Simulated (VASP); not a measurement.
# YCo5: input slips in a magnetic run and what they do, part 2 of 2

Some runs on the magnet YCo5 get a fault in the input on purpose. Which of them show, and how? The starting structure is a measured crystal structure from the Crystallography Open Database. The reference starts from ferromagnetic moments.

VASP 6.6.1.

Results so far: reference 1.56 μB on Co; a total moment fixed by a leftover tag 0.00 μB on Co.

## Step 5: Run with starting moments of zero

Level of this step: PBEsol, zero-moment start; plane waves and PAW (Y_sv, Co) (VASP).

A slip made on purpose: starting moments of zero. Against step 2 the input has MAGMOM = 0 0 0 0 0 0 (also changed: NELM).

The input, INCAR:

```
SYSTEM = YCo5
PREC = Accurate
ENCUT = 400
EDIFF = 1E-06
NELM = 60
ISMEAR = 1
SIGMA = 0.1
LREAL = .FALSE.
ALGO = Normal
GGA = PS
NBANDS = 37
ISPIN = 2
MAGMOM = 0 0 0 0 0 0
LMAXMIX = 4
LORBIT = 11
LWAVE = .FALSE.
LCHARG = .FALSE.
KPAR = 4
```

The input, POSCAR:

```
YCo5
1.0
    4.9420000000      0.0000000000      0.0000000000
   -2.4710000000      4.2798975455      0.0000000000
    0.0000000000      0.0000000000      3.9760000000
Y Co
1 5
Direct
    0.0000000000      0.0000000000      0.0000000000
    0.0000000000      0.5000000000      0.5000000000
    0.5000000000      0.5000000000      0.5000000000
    0.5000000000      0.0000000000      0.5000000000
    0.6666666667      0.3333333333      0.0000000000
    0.3333333333      0.6666666667      0.0000000000
```

The input, KPOINTS:

```
Automatic mesh
0
Gamma
6 6 8
0 0 0
```

The projector-augmented-wave data sets are Y_sv and Co (PBE family, release 64).

The run is started by

```console
mpirun -np 4 vasp_std
```

The log of the run:

```text
[... set-up lines as in an earlier step ...]
 entering main loop
       N       E                     dE             d eps       ncg     rms          rms(c)
DAV:   1     0.384632411869E+03    0.38463E+03   -0.21187E+04  5180   0.156E+03
DAV:   2    -0.209117308543E+02   -0.40554E+03   -0.39250E+03  5180   0.378E+02
DAV:   3    -0.512339583091E+02   -0.30322E+02   -0.27715E+02  5705   0.122E+02
DAV:   4    -0.531365773882E+02   -0.19026E+01   -0.18803E+01  8184   0.255E+01
[...]
DAV:  21    -0.450922406149E+02    0.60088E-05   -0.14911E-05  7806   0.359E-02    0.462E-02
DAV:  22    -0.450922386540E+02    0.19609E-05   -0.39743E-06  4840   0.209E-02    0.214E-02
DAV:  23    -0.450922381621E+02    0.49194E-06   -0.29464E-06  4335   0.144E-02
   1 F= -.45092238E+02 E0= -.45087896E+02  d E =-.130264E-01  mag=     0.0021
```

Run time: 63 s. Hardware: 4 MPI ranks of Intel Xeon Platinum 8375C at 2.90GHz (Ice Lake), shared host; peak memory 1.1 GiB.

From OUTCAR (step 5):

```text
  Total       -8.1259792     -8.1259792    -10.2365539      0.0000000      0.0000000      0.0000000
  in kB     -154.8117061   -154.8117061   -195.0212199      0.0000000      0.0000000      0.0000000
  external PRESSURE =    -168.2148774 kB  Pullay stress =       0.0000000 kB

 POSITION                                       TOTAL-FORCE (eV/Angst)
 -----------------------------------------------------------------------------------
      0.00000      0.00000      0.00000        -0.000000      0.000000     -0.000000
     -1.23550      2.13995      1.98800        -0.000000      0.000000     -0.000000
      1.23550      2.13995      1.98800        -0.000000      0.000000     -0.000000
      2.47100      0.00000      1.98800        -0.000000      0.000000     -0.000000
      2.47100      1.42663      0.00000         0.000000      0.000000     -0.000000
     -0.00000      2.85327      0.00000        -0.000000     -0.000000      0.000000
 -----------------------------------------------------------------------------------
    total drift:                               -0.000000      0.000000     -0.000000

  FREE ENERGIE OF THE ION-ELECTRON SYSTEM (eV)
  ---------------------------------------------------
  free  energy   TOTEN  =       -45.0922381621 eV

  energy  without entropy=      -45.0792117719  energy(sigma->0) =      -45.08789603

 magnetization (x)
# of ion       s       p       d       f       tot
--------------------------------------------------
    1       -0.000  -0.000  -0.000  -0.000  -0.000
    2        0.000   0.000   0.002   0.000   0.002
    3        0.000   0.000   0.002   0.000   0.002
    4        0.000   0.000   0.002   0.000   0.002
    5       -0.000  -0.000  -0.002   0.000  -0.002
    6       -0.000  -0.000  -0.002   0.000  -0.002
--------------------------------------------------
tot         -0.000  -0.000   0.003  -0.000   0.002

[... 2 parts as in an earlier step ...]

[... 1 further part left out ...]
[key lines of the parts left out:]
E-fermi :   7.1807
```

Starting moments of zero: the moments inside the Co spheres have a mean size of 0.00 μB, and the cell carries 0.00 μB, with no gap.

## Step 6: Run with a list of starting moments that is one short

A slip made on purpose: a list of starting moments that is one short. Against step 2 the input has MAGMOM = 1 1 1 1 1 (also changed: NELM).

Changes to INCAR since step 5:

```diff
@@ -12,3 +12,3 @@
 ISPIN = 2
-MAGMOM = 0 0 0 0 0 0
+MAGMOM = 1 1 1 1 1
 LMAXMIX = 4
```

POSCAR is that of step 5.

KPOINTS is that of step 5.

The run is started by

```console
mpirun -np 4 vasp_std
```

The log of the run:

```text
running    4 mpi-ranks, on    1 nodes
[...]
-----------------------------------------------------------------------------
|                                                                             |
|     EEEEEEE  RRRRRR   RRRRRR   OOOOOOO  RRRRRR      ###     ###     ###     |
|     E        R     R  R     R  O     O  R     R     ###     ###     ###     |
|     E        R     R  R     R  O     O  R     R     ###     ###     ###     |
|     EEEEE    RRRRRR   RRRRRR   O     O  RRRRRR       #       #       #      |
|     E        R   R    R   R    O     O  R   R                               |
|     E        R    R   R    R   O     O  R    R      ###     ###     ###     |
|     EEEEEEE  R     R  R     R  OOOOOOO  R     R     ###     ###     ###     |
|                                                                             |
|     ERROR: You have set 5 value(s) for MAGMOM; however for                  |
|     spin-polarized calculations (ISPIN=2), MAGMOM has to be a list of       |
|     NIONS values. NIONS=6 in your calculation.                              |
|                                                                             |
|       ---->  I REFUSE TO CONTINUE WITH THIS SICK JOB ... BYE!!! <----       |
|                                                                             |
 -----------------------------------------------------------------------------

1
1
1
1
```

It took 5 s on 4 MPI ranks.

VASP stopped with this message: “ERROR: You have set 5 value(s) for MAGMOM; however for spin-polarized calculations (ISPIN=2), MAGMOM has to be a list of NIONS values. NIONS=6 in your calculation”.

## Step 7: Run with spin polarisation switched off

A slip made on purpose: spin polarisation switched off. Against step 2 the input has no ISPIN and no MAGMOM (also changed: NELM, NBANDS and LMAXMIX).

Changes to INCAR since step 6:

```diff
@@ -10,6 +10,3 @@
 GGA = PS
-NBANDS = 37
-ISPIN = 2
-MAGMOM = 1 1 1 1 1
-LMAXMIX = 4
+NBANDS = 34
 LORBIT = 11
```

POSCAR is that of step 6.

KPOINTS is that of step 6.

The run is started by

```console
mpirun -np 4 vasp_std
```

The log of the run:

```text
[... set-up lines as in an earlier step ...]
 entering main loop
       N       E                     dE             d eps       ncg     rms          rms(c)
DAV:   1     0.387521722935E+03    0.38752E+03   -0.21537E+04  2380   0.170E+03
DAV:   2    -0.175667321796E+02   -0.40509E+03   -0.39677E+03  2384   0.409E+02
DAV:   3    -0.499376243783E+02   -0.32371E+02   -0.30348E+02  2696   0.133E+02
DAV:   4    -0.531082508677E+02   -0.31706E+01   -0.30891E+01  4108   0.342E+01
[...]
DAV:  17    -0.450922390759E+02    0.20137E-04   -0.16043E-04  3548   0.128E-01    0.419E-02
DAV:  18    -0.450922385351E+02    0.54084E-06   -0.12271E-05  3274   0.311E-02    0.171E-02
DAV:  19    -0.450922377214E+02    0.81362E-06   -0.70934E-06  2848   0.271E-02
   1 F= -.45092238E+02 E0= -.45087895E+02  d E =-.130296E-01
```

Elapsed: 30 s, on 4 MPI ranks; peak memory 0.85 GiB; 1.9 min of CPU time.

Parts of OUTCAR (step 7):

```text
  Total       -8.0774885     -8.0774885    -10.1916434      0.0000000      0.0000000      0.0000000
  in kB     -153.8878886   -153.8878886   -194.1656102      0.0000000      0.0000000      0.0000000
  external PRESSURE =    -167.3137958 kB  Pullay stress =       0.0000000 kB

 POSITION                                       TOTAL-FORCE (eV/Angst)
 -----------------------------------------------------------------------------------
      0.00000      0.00000      0.00000         0.000000      0.000000     -0.000000
     -1.23550      2.13995      1.98800         0.000000      0.000000     -0.000000
      1.23550      2.13995      1.98800         0.000000      0.000000     -0.000000
      2.47100      0.00000      1.98800         0.000000      0.000000     -0.000000
      2.47100      1.42663      0.00000        -0.000000     -0.000000     -0.000000
     -0.00000      2.85327      0.00000         0.000000      0.000000      0.000000
 -----------------------------------------------------------------------------------
    total drift:                               -0.000000      0.000000     -0.000000

  FREE ENERGIE OF THE ION-ELECTRON SYSTEM (eV)
  ---------------------------------------------------
  free  energy   TOTEN  =       -45.0922377214 eV

  energy  without entropy=      -45.0792080744  energy(sigma->0) =      -45.08789451

[... 1 part as in an earlier step ...]

[... 2 further parts left out ...]
[key lines of the parts left out:]
E-fermi :   7.1804
```

Without spin polarisation there are no moments by construction; the energy lies +132.6 meV an atom from the reference.

## Step 8: Comparison

| run | ended | mean size of the moment on Y (μB) | mean size of the moment on Co (μB) | cell (μB) | gap on the mesh (eV) | core minutes |
| --- | --- | --- | --- | --- | --- | --- |
| reference | converged | 0.31 | 1.56 | 7.3 | none | 3.8 |
| a k mesh far too coarse | not converged | - | - | - | - | 0.987 |
| a total moment fixed by a leftover tag | converged | 0.0 | 0.0 | 0.0 | - | 4.27 |
| starting moments of zero | converged | 0.0 | 0.0 | 0.0 | none | 4.2 |
| a list of starting moments that is one short | stopped by VASP | - | - | - | - | 0.333 |
| spin polarisation switched off | converged | 0.0 | 0.0 | - | none | 2.0 |

Core minutes are wall time times ranks of the run shown, on a shared host.

## Step 9: Summary of results

| Item | Value |
| --- | --- |
| mean size of the moment on Co, reference | 1.56 μB |
| mean size of the moment on Co, a total moment fixed by a leftover tag | 0.00 μB |
| mean size of the moment on Co, starting moments of zero | 0.00 μB |
| mean size of the moment on Co, spin polarisation switched off | 0.00 μB |
| run with a k mesh far too coarse | not converged |
| run with a list of starting moments that is one short | stopped by VASP |

**Reading.** VASP stopped by itself in the run with a list of starting moments that is one short. The run with a k mesh far too coarse didn't converge. Finished, but with signs in the output that stand out against the reference: a total moment fixed by a leftover tag, with the Co moment changed from 1.56 to 0.00 μB and the energy by +133 meV an atom (signs: a largest site moment of 0.00 μB against 1.57 μB and a stress of up to 19.5 GPa); starting moments of zero, with the Co moment changed from 1.56 to 0.00 μB and the energy by +133 meV an atom (signs: no moments, where the reference has up to 1.57 μB and a stress of up to 19.5 GPa); spin polarisation switched off, with the Co moment changed from 1.56 to 0.00 μB and the energy by +133 meV an atom (signs: no moments, where the reference has up to 1.57 μB and a stress of up to 19.4 GPa). Further runs on this material are not shown.

[Lines on the potential files, build, host, timing and source positions are cut from VASP's logs without a mark.]

[Logs are printed without paths, hosts, clocks, repeated set-up lines and the standing remarks that a program may print on its own settings, such as how far it seeks lower states.]

[Hosts, paths, dates, database ids (printed as entryN), source tags and the programs' standing remarks are cut or masked in the printed files.]
